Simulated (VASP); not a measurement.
# Li12YAl3H24 (a cell with a defect) in VASP: settings compared

Aim: see how the results for Li12YAl3H24 (a cell with a defect) move with the level of theory and the settings. Levels: PBE, r2SCAN. Tasks: electric field gradients.

All numbers are computed with VASP 6.6.1; they aren't measurements. Logs are shortened: lines on timing, memory, paths and dates and some standing lists are left out, and cuts for length are marked.

## (1) The structure

The cell holds a defect, 40 atoms: a = 7.870 Å, b = 7.870 Å, c = 7.870 Å, α = 61.70°, β = 61.70°, γ = 61.70°.

## (2) Electric field gradients, PBE

The input, INCAR:

```
SYSTEM = Li12YAl3H24
ALGO = Fast
EDIFF = 1E-8
ENCUT = 520
GGA = PE
ISIF = 2
ISMEAR = -1
LASPH = .True.
LCHARG = .False.
LEFG = .True.
LREAL = Auto
LWAVE = .False.
NBANDS = 66
NELM = 100
PREC = Accurate
SIGMA = 0.01
```

The input, KPOINTS:

```
k-points
0
Gamma
  3 3 3
  0 0 0
```

The input, POSCAR:

```
Li12YAl3H24
1.0
   -4.0355850000     -2.3299460861      6.3420000000
    4.0355850000     -2.3299460861      6.3420000000
    0.0000000000      4.6598921722      6.3420000000
Li Y Al H
12 1 3 24
Direct
    0.1879500000      0.8771500000      0.3715500000
    0.6879500000      0.3771500000      0.8715500000
    0.3715500000      0.1879500000      0.8771500000
    0.8715500000      0.6879500000      0.3771500000
    0.8771500000      0.3715500000      0.1879500000
    0.3771500000      0.8715500000      0.6879500000
    0.3120500000      0.6228500000      0.1284500000
    0.8120500000      0.1228500000      0.6284500000
    0.1284500000      0.3120500000      0.6228500000
    0.6284500000      0.8120500000      0.1228500000
    0.6228500000      0.1284500000      0.3120500000
    0.1228500000      0.6284500000      0.8120500000
    0.2500000000      0.2500000000      0.2500000000
    0.7500000000      0.7500000000      0.7500000000
    0.0000000000      0.0000000000      0.0000000000
    0.5000000000      0.5000000000      0.5000000000
    0.7170500000      0.5779500000      0.3560500000
    0.2170500000      0.0779500000      0.8560500000
    0.3560500000      0.7170500000      0.5779500000
    0.8560500000      0.2170500000      0.0779500000
    0.5779500000      0.3560500000      0.7170500000
    0.0779500000      0.8560500000      0.2170500000
    0.7829500000      0.9220500000      0.1439500000
    0.2829500000      0.4220500000      0.6439500000
    0.1439500000      0.7829500000      0.9220500000
    0.6439500000      0.2829500000      0.4220500000
    0.9220500000      0.1439500000      0.7829500000
    0.4220500000      0.6439500000      0.2829500000
    0.0368000000      0.1712000000      0.3770000000
    0.5368000000      0.6712000000      0.8770000000
    0.3770000000      0.0368000000      0.1712000000
    0.8770000000      0.5368000000      0.6712000000
    0.1712000000      0.3770000000      0.0368000000
    0.6712000000      0.8770000000      0.5368000000
    0.4632000000      0.3288000000      0.1230000000
    0.9632000000      0.8288000000      0.6230000000
    0.1230000000      0.4632000000      0.3288000000
    0.6230000000      0.9632000000      0.8288000000
    0.3288000000      0.1230000000      0.4632000000
    0.8288000000      0.6230000000      0.9632000000
```

Potentials or basis: VASP PAW PBE potentials, release 64 (Li_sv, Y_sv, Al, H).

Command:

```sh
cat potpaw_PBE.64/Li_sv/POTCAR potpaw_PBE.64/Y_sv/POTCAR potpaw_PBE.64/Al/POTCAR potpaw_PBE.64/H/POTCAR > POTCAR
mpirun -np 1 vasp_std > vasp.out
```

OUTCAR:

```text
SYSTEM = Li12YAl3H24
   EDIFF = 1E-8
   ENCUT = 520
   GGA = PE
   ISIF = 2
   ISMEAR = -1
   LASPH = .True.
   LREAL = Auto
   NELM = 100
   PREC = Accurate

 ion  position               nearest neighbor table
   1  0.188  0.877  0.372-  13 2.83  16 2.91
   2  0.688  0.377  0.872-  14 2.83  15 2.91
   3  0.372  0.188  0.877-  13 2.83  16 2.91
   4  0.872  0.688  0.377-  14 2.83  15 2.91
   5  0.877  0.372  0.188-  13 2.83  16 2.91
   6  0.377  0.872  0.688-  14 2.83  15 2.91
   7  0.312  0.623  0.128-  13 2.83  15 2.91
   8  0.812  0.123  0.628-  14 2.83  16 2.91
   9  0.128  0.312  0.623-  13 2.83  15 2.91
  10  0.628  0.812  0.123-  14 2.83  16 2.91
  11  0.623  0.128  0.312-  13 2.83  15 2.91
  12  0.123  0.628  0.812-  14 2.83  16 2.91
  13  0.250  0.250  0.250-  31 1.73  37 1.73  33 1.73  39 1.73  29 1.73  35 1.73   5 2.83  11 2.83
                             7 2.83   1 2.83   9 2.83   3 2.83
  14  0.750  0.750  0.750-  32 1.73  38 1.73  34 1.73  40 1.73  30 1.73  36 1.73   6 2.83  12 2.83
                             8 2.83   2 2.83  10 2.83   4 2.83
  15  0.000  0.000  0.000-  20 1.75  25 1.75  22 1.75  27 1.75  18 1.75  23 1.75   2 2.91   7 2.91
[... 25 lines left out ...]
  39  0.329  0.123  0.463-  13 1.73
  40  0.829  0.623  0.963-  14 1.73

  LATTYP: Found a trigonal (rhomboedric) cell.
 ALAT       =     7.8699148062
 COS(alpha) =     0.4741002894

  Lattice vectors:

 A1 = (  -4.0355850000,  -2.3299460861,   6.3420000000)
 A2 = (   4.0355850000,  -2.3299460861,   6.3420000000)
 A3 = (   0.0000000000,   4.6598921722,   6.3420000000)

Analysis of symmetry for initial positions (statically):
=====================================================================
 Subroutine PRICEL returns:
 Original cell was already a primitive cell.

 Routine SETGRP: Setting up the symmetry group for a
 trigonal (rhombohedral) supercell.

 Subroutine GETGRP returns: Found  6 space group operations
 (whereof  3 operations were pure point group operations)
 out of a pool of 12 trial point group operations.

The static configuration has the point symmetry C_3 .
 The point group associated with its full space group is S_6 .

Analysis of symmetry for dynamics (positions and initial velocities):
=====================================================================
 Subroutine PRICEL returns:
 Original cell was already a primitive cell.

 Routine SETGRP: Setting up the symmetry group for a
 trigonal (rhombohedral) supercell.

 Subroutine GETGRP returns: Found  6 space group operations
 (whereof  3 operations were pure point group operations)
 out of a pool of 12 trial point group operations.

The dynamic configuration has the point symmetry C_3 .
 The point group associated with its full space group is S_6 .

 Subroutine INISYM returns: Found  6 space group operations
 (whereof  3 operations are pure point group operations),
 and found     1 'primitive' translations

----------------------------------------------------------------------------------------

                                     Primitive cell

  volume of cell :     357.7914

  direct lattice vectors                    reciprocal lattice vectors
    -4.035585000 -2.329946086  6.342000000    -0.123897774 -0.071532413  0.052559655
     4.035585000 -2.329946086  6.342000000     0.123897774 -0.071532413  0.052559655
     0.000000000  4.659892172  6.342000000     0.000000000  0.143064827  0.052559655

  length of vectors
     7.869914806  7.869914806  7.869914806     0.152414114  0.152414114  0.152414114

  position of ions in fractional coordinates (direct lattice)
     0.187950000  0.877150000  0.371550000
     0.687950000  0.377150000  0.871550000
     0.371550000  0.187950000  0.877150000
     0.871550000  0.687950000  0.377150000
     0.877150000  0.371550000  0.187950000
     0.377150000  0.871550000  0.687950000
[... 32 lines left out ...]
     0.328800000  0.123000000  0.463200000
[... 103 lines left out ...]
   ISIF   =      2    stress and relaxation
   ISYM   =      2    0-nonsym 1-usesym 2-fastsym
   POTIM  = 0.5000    time-step for ionic-motion
   TEBEG  =    0.0;   TEEND  =   0.0 temperature during run
   PSTRESS=    0.0 pullay stress
   NELECT =      80.0000    total number of electrons
   NUPDOWN=      -1.0000    fix difference up-down
   EMIN   =  10.00;   EMAX   =-10.00  energy-range for DOS
   EFERMI =   0.00;   METHOD = LEGACY
   ISMEAR =    -1;   SIGMA  =   0.01  broadening in eV -4-tet -1-fermi 0-gaus
   EFERMI_NEDOS =   21; number of points for ismear=-14 and -15
   IALGO  =     68    algorithm
   IMIX   =      4    mixing-type and parameters
     AMIX     =   0.40;   BMIX     =  1.00
     AMIX_MAG =   1.60;   BMIX_MAG =  1.00
  volume/ion in A,a.u.               =       8.94        60.36
  Fermi-wavevector in a.u.,A,eV,Ry     =   0.993638  1.877704 13.433257  0.987317
  Thomas-Fermi vector in A             =   2.125534
   LORBIT       =      0    0 simple, 1 ext, 2 COOP (PROOUT), +10 PAW based schemes
   GGA     = PE    functional components
   LHFCALC =     F    Hartree Fock is set to
   AEXX    =    0.0000 exact exchange contribution
   IVDW    =     0    specifies the selected vdW correction
   LEPSILON=     F    determine dielectric tensor
   LRPA    =     F    only Hartree local field effects (RPA)
 non-spin polarized calculation
 RMM-DIIS sequential band-by-band and
  energy-cutoff  :      520.00
  volume of cell :      357.79
 maximum number of plane-waves:      9639
 NGX is ok and might be reduce to    60
   NGX = 29   NGY = 29   NGZ = 29

 number of electron      80.0000011 magnetization

 Free energy of the ion-electron system (eV)
  ---------------------------------------------------
  ext. energy  EPLUGINS =         0.00000000
  ---------------------------------------------------
  free energy    TOTEN  =      -127.88401928 eV

  energy without entropy =     -127.88401928  energy(sigma->0) =     -127.88401928

 E-fermi :   0.8400     XC(G=0):  -8.3420

 val. band max:        0.5820854620   @ k =   0.0000   0.0000   0.0000
 cond. band min:       2.7406259806   @ k =  -0.3333   0.3333   0.3333
 fundamental gap:      2.1585405186
 Fermi energy:         0.8399519761

 k-point     1 :       0.0000    0.0000    0.0000
  band No.  band energies     occupation
      1     -44.3150      2.00000
      2     -44.3130      2.00000
      3     -44.3130      2.00000
      4     -44.3092      2.00000
      5     -44.3079      2.00000
      6     -44.3079      2.00000
[... 319 lines left out ...]
     51       6.1829      0.00000
     52       6.2556      0.00000
 [bands above 52 left out]

------------------------ aborting loop because EDIFF is reached ----------------------------------------

  FORCE on cell =-STRESS in cart. coord.  units (eV):
  Direction    XX          YY          ZZ          XY          YZ          ZX
  --------------------------------------------------------------------------------------
  -------------------------------------------------------------------------------------
  Total       13.2744678     13.2744678     22.6017743     -0.0000005      0.0000000      0.0000000
  in kB       59.4426059     59.4426059    101.2099611     -0.0000022      0.0000000      0.0000000
  external PRESSURE =      73.3650577 kB  Pullay stress =       0.0000000 kB

 VOLUME and BASIS-vectors are now :
 -----------------------------------------------------------------------------
  energy-cutoff  :      520.00
  volume of cell :      357.79
      direct lattice vectors                 reciprocal lattice vectors
    -4.035585000 -2.329946086  6.342000000    -0.123897774 -0.071532413  0.052559655
     4.035585000 -2.329946086  6.342000000     0.123897774 -0.071532413  0.052559655
     0.000000000  4.659892172  6.342000000     0.000000000  0.143064827  0.052559655

 POSITION                                       TOTAL-FORCE (eV/Angst)
 -----------------------------------------------------------------------------------
      2.78133     -0.75024      9.11123        -0.265816      0.277620     -0.458436
     -1.25426      1.57970     12.28223         0.040976      0.023048      0.141993
     -0.74093      2.78382      9.11123        -0.107518     -0.369013     -0.458436
     -0.74093     -1.87607     12.28223        -0.040448      0.023963      0.141993
     -2.04039     -2.03358      9.11123         0.373334      0.091394     -0.458436
      1.99519      0.29637     12.28223        -0.000528     -0.047011      0.141993
[... 32 lines left out ...]
     -0.83052      1.10579      5.80293        -1.924286      2.633720      2.785030
     -0.83052      1.10579     15.31593        -0.028183      0.129899      0.112275
 -----------------------------------------------------------------------------------
    total drift:                                0.000000      0.000000      0.000000

  FREE ENERGIE OF THE ION-ELECTRON SYSTEM (eV)
  ---------------------------------------------------
  free  energy   TOTEN  =      -127.8840192800 eV

  energy  without entropy=     -127.8840192800  energy(sigma->0) =     -127.88401928

 Electric field gradients (V/A^2)
---------------------------------------------------------------------
 ion       V_xx      V_yy      V_zz      V_xy      V_xz      V_yz
---------------------------------------------------------------------
   1      -0.211    -0.212     0.423    -0.493     0.257    -0.275
   2       0.074    -0.263     0.189    -0.416     0.053    -0.050
   3      -0.639     0.216     0.423     0.246     0.110     0.360
   4      -0.539     0.350     0.189     0.062     0.016     0.071
   5       0.216    -0.639     0.423     0.247    -0.367    -0.085
   6       0.181    -0.370     0.189     0.354    -0.070    -0.021
[... 32 lines left out ...]
  39      -1.249     1.637    -0.388    -4.945    -4.734     6.629
  40      -0.468     1.237    -0.769    -2.901    -2.606     3.835
---------------------------------------------------------------------

 Electric field gradients after diagonalization (V/A^2)
 (convention: |V_zz| > |V_xx| > |V_yy|)
----------------------------------------------------------------------
 ion       V_xx      V_yy      V_zz     asymmetry (V_yy - V_xx)/ V_zz
----------------------------------------------------------------------
   1      -0.705    -0.030     0.735       0.918
   2       0.381     0.162    -0.543       0.402
   3      -0.705    -0.030     0.735       0.918
   4       0.381     0.162    -0.543       0.402
   5      -0.705    -0.030     0.735       0.918
   6       0.381     0.162    -0.543       0.402
[... 32 lines left out ...]
  39      -6.175    -4.938    11.113       0.111
  40      -3.789    -2.613     6.402       0.184
----------------------------------------------------------------------

           NMR quadrupolar parameters

 Cq : quadrupolar parameter    Cq=e*Q*V_zz/h
 eta: asymmetry parameters     (V_yy - V_xx)/ V_zz
 Q  : nuclear electric quadrupole moment in mb (millibarn)
----------------------------------------------------------------------
 ion       Cq(MHz)       eta       Q (mb)
----------------------------------------------------------------------
   1       0.002       0.918       1.000
   2      -0.001       0.402       1.000
   3       0.002       0.918       1.000
   4      -0.001       0.402       1.000
   5       0.002       0.918       1.000
   6      -0.001       0.402       1.000
[... 32 lines left out ...]
  39       0.027       0.111       1.000
  40       0.015       0.184       1.000
----------------------------------------------------------------------
```

Run time: 27 min. Hardware: 1 thread of Intel Xeon Platinum 8259CL at 2.50GHz (Skylake/Cascade Lake), shared host; peak memory 0.55 GiB.

What came out:

| Quantity | Value |
| --- | --- |
| Free energy | -127.8840 eV |
| Largest force | 4.289 eV/Å |
| Band gap on the k mesh | 2.16 eV, indirect (least direct gap 2.44 eV) |

Forces on the atoms (eV/Å):
```
Li  -0.266  0.278 -0.458
Li   0.041  0.023  0.142
Li  -0.108 -0.369 -0.458
Li  -0.040  0.024  0.142
Li   0.373  0.091 -0.458
Li  -0.001 -0.047  0.142
Li   0.266 -0.278  0.458
Li  -0.041 -0.023 -0.142
Li   0.108  0.369  0.458
Li   0.040 -0.024 -0.142
Li  -0.373 -0.091  0.458
Li   0.001  0.047 -0.142
Y    0.000  0.000  0.000
Al   0.000  0.000  0.000
Al   0.000  0.000  0.228
Al   0.000  0.000 -0.228
H   -0.067 -0.042 -0.023
H    0.034  0.002 -0.086
H    0.070 -0.037 -0.023
H   -0.019  0.028 -0.086
H   -0.002  0.079 -0.023
H   -0.015 -0.030 -0.086
H    0.067  0.042  0.023
H   -0.034 -0.002  0.086
H   -0.070  0.037  0.023
H    0.019 -0.028  0.086
H    0.002 -0.079  0.023
H    0.015  0.030  0.086
H    1.319  2.983 -2.785
H    0.098  0.089 -0.112
H   -3.243 -0.350 -2.785
H   -0.127  0.041 -0.112
H    1.924 -2.634 -2.785
H    0.028 -0.130 -0.112
H   -1.319 -2.983  2.785
H   -0.098 -0.089  0.112
H    3.243  0.350  2.785
H    0.127 -0.041  0.112
H   -1.924  2.634  2.785
H   -0.028  0.130  0.112
```

Electric field gradients, principal values (V/Å²):
| atom | Vxx | Vyy | Vzz |
| --- | --- | --- | --- |
| 1 Li | -0.030 | -0.705 | 0.735 |
| 2 Li | 0.162 | 0.381 | -0.543 |
| 3 Li | -0.030 | -0.705 | 0.735 |
| 4 Li | 0.162 | 0.381 | -0.543 |
| 5 Li | -0.030 | -0.705 | 0.735 |
| 6 Li | 0.162 | 0.381 | -0.543 |
| 7 Li | -0.030 | -0.705 | 0.735 |
| 8 Li | 0.162 | 0.381 | -0.543 |
| 9 Li | -0.030 | -0.705 | 0.735 |
| 10 Li | 0.162 | 0.381 | -0.543 |
| 11 Li | -0.030 | -0.705 | 0.735 |
| 12 Li | 0.162 | 0.381 | -0.543 |
| 13 Y | 28.254 | 28.254 | -56.509 |
| 14 Al | 1.750 | 1.750 | -3.501 |
| 15 Al | -3.353 | -3.353 | 6.706 |
| 16 Al | -3.353 | -3.353 | 6.706 |
| 17 H | -2.681 | -3.384 | 6.065 |
| 18 H | -2.699 | -3.364 | 6.063 |
| 19 H | -2.681 | -3.384 | 6.065 |
| 20 H | -2.699 | -3.364 | 6.063 |
| 21 H | -2.681 | -3.384 | 6.065 |
| 22 H | -2.699 | -3.364 | 6.063 |
| 23 H | -2.681 | -3.384 | 6.065 |
| 24 H | -2.699 | -3.364 | 6.063 |
| 25 H | -2.681 | -3.384 | 6.065 |
| 26 H | -2.699 | -3.364 | 6.063 |
| 27 H | -2.681 | -3.384 | 6.065 |
| 28 H | -2.699 | -3.364 | 6.063 |
| 29 H | -4.938 | -6.175 | 11.113 |
| 30 H | -2.613 | -3.789 | 6.402 |
| 31 H | -4.938 | -6.175 | 11.113 |
| 32 H | -2.613 | -3.789 | 6.402 |
| 33 H | -4.938 | -6.175 | 11.113 |
| 34 H | -2.613 | -3.789 | 6.402 |
| 35 H | -4.938 | -6.175 | 11.113 |
| 36 H | -2.613 | -3.789 | 6.402 |
| 37 H | -4.938 | -6.175 | 11.113 |
| 38 H | -2.613 | -3.789 | 6.402 |
| 39 H | -4.938 | -6.175 | 11.113 |
| 40 H | -2.613 | -3.789 | 6.402 |

Caveat: the cutoff is under 1.25 times the usual one of these potentials, so pressure, stress and relaxed cells hold a basis-set (Pulay) error.

(Continued in part 2 of 2.)
